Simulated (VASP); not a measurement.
# MgAs2 (P2_1/m) in VASP: a series of runs, part 2 of 2

VASP 6.6.1. Earlier steps stand in the parts before.

### Step 3. Relaxation of cell and atoms, PBE

This run uses another cell than the first one, of 18.09 Å³/atom.

Input file INCAR:

```
SYSTEM = MgAs2
PREC = Accurate ; ENCUT = 600
EDIFF = 1E-6 ; ISMEAR = -1
SIGMA = 0.05 ; LREAL = .False.
LASPH = .True. ; NELM = 60
ALGO = Normal ; ISIF = 3
LWAVE = .False. ; LCHARG = .False.
GGA = PE ; IBRION = 2
NSW = 70 ; EDIFFG = -0.02
```

Input file KPOINTS:

```
Automatic mesh
0
Gamma
  6 6 3
  0 0 0
```

Input file POSCAR:

```
MgAs2
1.0
    3.9984293900      0.0000000000      0.0000000000
    0.0000000000      3.6358275600      0.0000000000
   -1.7275852400      0.0000000000      7.4654969500
As Mg
4 2
Direct
    0.9500104000      0.7500000000      0.3830282900
    0.0499896000      0.2500000000      0.6169717100
    0.1996083300      0.7500000000      0.9805268600
    0.8003916700      0.2500000000      0.0194731400
    0.5907123500      0.7500000000      0.7122175400
    0.4092876500      0.2500000000      0.2877824600
```

Potentials or basis: VASP PAW PBE potentials, release 64 (As, Mg).

On the command line:

```sh
> cat potpaw_PBE.64/As/POTCAR potpaw_PBE.64/Mg/POTCAR > POTCAR
> mpirun -np 1 vasp_std > vasp.out
```

OUTCAR:

```text
SYSTEM = MgAs2
   PREC = Accurate
   ENCUT = 600
   EDIFF = 1E-6
   ISMEAR = -1
   LREAL = .False.
   LASPH = .True.
   NELM = 60
   ISIF = 3
   GGA = PE
   IBRION = 2
   NSW = 70
   EDIFFG = -0.02

 ion  position               nearest neighbor table
   1  0.950  0.750  0.383-   2 2.52   2 2.52   6 2.79   6 2.79   6 2.80   6 2.80   5 3.16   5 3.17

   2  0.050  0.250  0.617-   1 2.52   1 2.52   5 2.79   5 2.79   5 2.80   5 2.80   6 3.16   6 3.17

   3  0.200  0.750  0.981-   4 2.48   4 2.48   5 2.81   5 2.85   6 2.94   6 2.94
   4  0.800  0.250  0.019-   3 2.48   3 2.48   6 2.81   6 2.85   5 2.94   5 2.94
   5  0.591  0.750  0.712-   2 2.79   2 2.79   2 2.80   2 2.80   3 2.81   3 2.85   4 2.94   4 2.94
                             1 3.16   1 3.17   6 3.65   6 3.65
   6  0.409  0.250  0.288-   1 2.79   1 2.79   1 2.80   1 2.80   4 2.81   4 2.85   3 2.94   3 2.94
                             2 3.16   2 3.17   5 3.65   5 3.65

  LATTYP: Found a simple monoclinic cell.
 ALAT       =     3.9984293900
 B/A-ratio  =     0.9093139344
 C/A-ratio  =     1.9164474676
 COS(beta)  =    -0.2254515029

  Lattice vectors:

 A1 = (   3.9984293900,   0.0000000000,   0.0000000000)
 A2 = (   0.0000000000,   3.6358275600,   0.0000000000)
 A3 = (  -1.7275852400,   0.0000000000,   7.4654969500)

Analysis of symmetry for initial positions (statically):
=====================================================================
 Subroutine PRICEL returns:
 Original cell was already a primitive cell.

 Routine SETGRP: Setting up the symmetry group for a
 simple monoclinic supercell.

 Subroutine GETGRP returns: Found  4 space group operations
 (whereof  2 operations were pure point group operations)
 out of a pool of  4 trial point group operations.

The static configuration has the point symmetry S_2 .
 The point group associated with its full space group is C_2h.

Analysis of symmetry for dynamics (positions and initial velocities):
=====================================================================
 Subroutine PRICEL returns:
 Original cell was already a primitive cell.

 Routine SETGRP: Setting up the symmetry group for a
 simple monoclinic supercell.

 Subroutine GETGRP returns: Found  4 space group operations
 (whereof  2 operations were pure point group operations)
 out of a pool of  4 trial point group operations.

The dynamic configuration has the point symmetry S_2 .
 The point group associated with its full space group is C_2h.

 Subroutine INISYM returns: Found  4 space group operations
 (whereof  2 operations are pure point group operations),
 and found     1 'primitive' translations

----------------------------------------------------------------------------------------

                                     Primitive cell

  volume of cell :     108.5304

  direct lattice vectors                    reciprocal lattice vectors
     3.998429390  0.000000000  0.000000000     0.250098202  0.000000000  0.057875044
     0.000000000  3.635827560  0.000000000     0.000000000  0.275040547  0.000000000
    -1.727585240  0.000000000  7.465496950     0.000000000  0.000000000  0.133949556

  length of vectors
     3.998429390  3.635827560  7.662779879     0.256707287  0.275040547  0.133949556

  position of ions in fractional coordinates (direct lattice)
     0.950010400  0.750000000  0.383028290
     0.049989600  0.250000000  0.616971710
     0.199608330  0.750000000  0.980526860
     0.800391670  0.250000000  0.019473140
     0.590712350  0.750000000  0.712217540
     0.409287650  0.250000000  0.287782460

  ion indices of the primitive-cell ions
   primitive index   ion index
                 1           1
                 2           2
                 3           3
                 4           4
                 5           5
                 6           6

----------------------------------------------------------------------------------------

 KPOINTS: Automatic mesh

Automatic generation of k-mesh.
 Grid dimensions read from file:
 generate k-points for:    6    6    3

 Generating k-lattice:

  Cartesian coordinates                     Fractional coordinates (reciprocal lattice)
     0.041683034  0.000000000  0.009645841     0.166666667  0.000000000  0.000000000
     0.000000000  0.045840091  0.000000000     0.000000000  0.166666667  0.000000000
     0.000000000  0.000000000  0.044649852     0.000000000  0.000000000  0.333333333

  Length of vectors
     0.042784548  0.045840091  0.044649852

  Shift w.r.t. Gamma in fractional coordinates (k-lattice)
     0.000000000  0.000000000  0.000000000

 Subroutine IBZKPT returns following result:
 ===========================================

 Found     40 irreducible k-points:

 Following reciprocal coordinates:
            Coordinates               Weight
  0.000000  0.000000  0.000000      1.000000
  0.166667  0.000000  0.000000      2.000000
  0.333333  0.000000  0.000000      2.000000
  0.500000  0.000000  0.000000      1.000000
  0.000000  0.166667  0.000000      2.000000
  0.166667  0.166667  0.000000      4.000000
[... 16 lines left out ...]
  0.000000  0.166667  0.333333      4.000000
  0.166667  0.166667  0.333333      4.000000
 [... further k-points ...]
   k-points           NKPTS =     40   k-points in BZ     NKDIM =     40   number of bands    NBANDS=     16
   number of dos      NEDOS =    301   number of ions     NIONS =      6
   total plane-waves  NPLWV =  61440
   dimension x,y,z NGX =    32 NGY =   30 NGZ =   64
   dimension x,y,z NGXF=    64 NGYF=   60 NGZF=  128
   ions per type =               4   2
   NGX,Y,Z   is equivalent  to a cutoff of  13.30, 13.72, 13.88 a.u.
   NGXF,Y,Z  is equivalent  to a cutoff of  26.61, 27.43, 27.77 a.u.
 SYSTEM =  MgAs2
   PREC   = accura    normal or accurate (medium, high low for compatibility)
   ISTART =      0    job   : 0-new  1-cont  2-samecut
   ICHARG =      2    charge: 1-file 2-atom 10-const
   ISPIN  =      1    spin polarized calculation?
   LNONCOLLINEAR =      F non collinear calculations
   LSORBIT =      F    spin-orbit coupling
   LASPH  =      T    aspherical Exc in radial PAW
   ENCUT  =  600.0 eV  44.10 Ry    6.64 a.u.   7.99  7.26 15.30*2*pi/ulx,y,z
   NELM   =     60;   NELMIN=  2; NELMDL= -5     # of ELM steps
   EDIFF  = 0.1E-05   stopping-criterion for ELM
   LREAL  =      F    real-space projection
   EDIFFG = -.2E-01   stopping-criterion for IOM
   NSW    =     70    number of steps for IOM
   IBRION =      2    ionic relax: 0-MD 1-quasi-New 2-CG
   NFREE  =      1    steps in history (QN), initial steepest desc. (CG)
   ISIF   =      3    stress and relaxation
   ISYM   =      2    0-nonsym 1-usesym 2-fastsym
   POTIM  = 0.5000    time-step for ionic-motion
   TEBEG  =    0.0;   TEEND  =   0.0 temperature during run
   PSTRESS=    0.0 pullay stress
   NELECT =      24.0000    total number of electrons
   NUPDOWN=      -1.0000    fix difference up-down
   EMIN   =  10.00;   EMAX   =-10.00  energy-range for DOS
   EFERMI =   0.00;   METHOD = LEGACY
   ISMEAR =    -1;   SIGMA  =   0.05  broadening in eV -4-tet -1-fermi 0-gaus
   EFERMI_NEDOS =   21; number of points for ismear=-14 and -15
   IALGO  =     38    algorithm
   IMIX   =      4    mixing-type and parameters
     AMIX     =   0.40;   BMIX     =  1.00
     AMIX_MAG =   1.60;   BMIX_MAG =  1.00
  volume/ion in A,a.u.               =      18.09       122.07
  Fermi-wavevector in a.u.,A,eV,Ry     =   0.989984  1.870798 13.334634  0.980068
  Thomas-Fermi vector in A             =   2.121622
   LORBIT       =      0    0 simple, 1 ext, 2 COOP (PROOUT), +10 PAW based schemes
   GGA     = PE    functional components
   LHFCALC =     F    Hartree Fock is set to
   AEXX    =    0.0000 exact exchange contribution
   IVDW    =     0    specifies the selected vdW correction
   LEPSILON=     F    determine dielectric tensor
   LRPA    =     F    only Hartree local field effects (RPA)
 conjugate gradient relaxation of ions
 non-spin polarized calculation
  energy-cutoff  :      600.00
  volume of cell :      108.53
 maximum number of plane-waves:      3638
   NGX = 15   NGY = 15   NGZ = 31

--------------------------------------- Ionic step        1  -------------------------------------------

 number of electron      24.0000000 magnetization

 Free energy of the ion-electron system (eV)
  ---------------------------------------------------
  ext. energy  EPLUGINS =         0.00000000
  ---------------------------------------------------
  free energy    TOTEN  =       -22.20556895 eV

  energy without entropy =      -22.19172605  energy(sigma->0) =      -22.19864750

 E-fermi :   6.3554     XC(G=0): -10.2956

 val. band max:        6.3135647808   @ k =   0.3333   0.1667   0.3333
 cond. band min:       6.3555647506   @ k =   0.5000   0.3333   0.0000
 fundamental gap:      0.0419999697
 Fermi energy:         6.3553551030
[... 1025 lines left out ...]
      5      -0.2618      2.00000
      6       0.5183      2.00000
[... 8 lines left out ...]
     15       6.9059      0.00000
     16       7.2500      0.00000

 [... further k-points ...]

[... ionic steps 4 to 29 ...]

--------------------------------------- Ionic step       30  -------------------------------------------

 number of electron      24.0000001 magnetization

------------------------ aborting loop because EDIFF is reached ----------------------------------------
[... 75 lines left out ...]
--------------------------------------- Ionic step       32  -------------------------------------------

 number of electron      24.0000001 magnetization

 Free energy of the ion-electron system (eV)
  ---------------------------------------------------
  ext. energy  EPLUGINS =         0.00000000
  ---------------------------------------------------
  free energy    TOTEN  =       -22.79652492 eV

  energy without entropy =      -22.78998450  energy(sigma->0) =      -22.79325471

 E-fermi :   4.9547     XC(G=0):  -9.6898

 val. band max:        4.8352891695   @ k =   0.5000   0.0000   0.3333
 cond. band min:       4.9981773341   @ k =   0.1667   0.0000   0.0000
 fundamental gap:      0.1628881645
 Fermi energy:         4.9547191977
[... 489 lines left out ...]
  FREE ENERGIE OF THE ION-ELECTRON SYSTEM (eV)
  ---------------------------------------------------
  free  energy   TOTEN  =       -22.7965249204 eV

  energy  without entropy=      -22.7899844979  energy(sigma->0) =      -22.79325471

 reached required accuracy - stopping structural energy minimisation
```

Run time: 35 min. Hardware: 1 thread of Intel Xeon 8259CL, shared host; peak memory 0.31 GiB.

What came out:

```
Free energy                           : -22.7965 eV
Relaxed volume                        : 20.82 Å³/atom
Relaxed cell                          : a = 4.171 Å, b = 3.797 Å, c = 8.353 Å, α = 90.00°, β = 109.22°, γ = 90.00°
Space group after relaxing (to 0.1 Å) : P2_1/m (No. 11)
Energy gained by relaxing             : 98.5 meV/atom
Ionic steps                           : 32
Pressure after relaxing               : 0.0 GPa
Largest force after relaxing          : 0.010 eV/Å
Band gap on the k mesh                : zero (bands 12 and 13 overlap by 0.59 eV)
```

Forces on the atoms (eV/Å):
```
As   0.004  0.000 -0.002
As  -0.004  0.000  0.002
As  -0.008  0.000 -0.001
As   0.008  0.000  0.001
Mg   0.000  0.000 -0.010
Mg   0.000  0.000  0.010
```

Step by step:
| step | energy change (eV) | largest force (eV/Å) | pressure (GPa) | volume (Å³) |
| --- | --- | --- | --- | --- |
| 1 | 0.0000 | 0.6159 | 9.48 | 108.53 |
| 2 | -0.3165 | 0.3409 | -2.52 | 126.23 |
| 3 | -0.3618 | 0.1891 | 0.06 | 121.06 |
| 4 | -0.3617 | 0.1961 | -0.08 | 121.31 |
| 5 | -0.3794 | 0.1609 | -0.11 | 121.71 |
| 6 | -0.4093 | 0.1708 | 0.05 | 122.81 |
| 7 | -0.4121 | 0.1734 | 0.17 | 123.24 |
| 8 | -0.4278 | 0.1532 | -0.14 | 124.32 |
| 9 | -0.4378 | 0.1349 | -0.50 | 125.73 |
| 10 | -0.4533 | 0.1932 | 0.35 | 124.18 |
| 11 | -0.4551 | 0.2180 | 0.76 | 123.49 |
| 12 | -0.4638 | 0.2076 | 0.67 | 123.58 |
| 13 | -0.4798 | 0.3232 | 0.44 | 123.80 |
| 14 | -0.4809 | 0.3949 | 0.37 | 123.88 |
| 15 | -0.5007 | 0.3831 | -0.10 | 124.66 |
| 16 | -0.5201 | 0.3421 | -1.15 | 126.54 |
| 17 | -0.5424 | 0.2855 | -0.43 | 125.21 |
| 18 | -0.5491 | 0.2242 | 0.29 | 124.02 |
| 19 | -0.5601 | 0.1731 | 0.19 | 124.21 |
| 20 | -0.5750 | 0.1256 | -0.08 | 124.77 |
| 21 | -0.5787 | 0.1029 | 0.02 | 124.52 |
| 22 | -0.5835 | 0.0535 | 0.35 | 123.77 |
| 23 | -0.5859 | 0.0451 | 0.05 | 124.28 |
| 24 | -0.5865 | 0.0877 | -0.22 | 124.77 |
| 25 | -0.5881 | 0.0570 | -0.09 | 124.64 |
| 26 | -0.5886 | 0.0308 | 0.02 | 124.53 |
| 27 | -0.5895 | 0.0163 | 0.05 | 124.55 |
| 28 | -0.5903 | 0.0331 | 0.11 | 124.58 |
| 29 | -0.5903 | 0.0433 | 0.13 | 124.58 |
| 30 | -0.5908 | 0.0275 | -0.08 | 125.01 |
| 31 | -0.5908 | 0.0278 | -0.08 | 124.99 |
| 32 | -0.5910 | 0.0105 | 0.00 | 124.90 |

Final structure:
```
CELL_PARAMETERS angstrom
4.16401 0.00000 -0.23758
0.00000 3.79671 0.00000
-2.29546 0.00000 8.03138
ATOMIC_POSITIONS crystal
As 0.01100 0.75000 0.38962
As 0.98900 0.25000 0.61038
As 0.15716 0.75000 0.95830
As 0.84284 0.25000 0.04170
Mg 0.53277 0.75000 0.70872
Mg 0.46723 0.25000 0.29128
```

Caveat: the volume moved by over 15 % at a fixed basis, so the end points are rough.
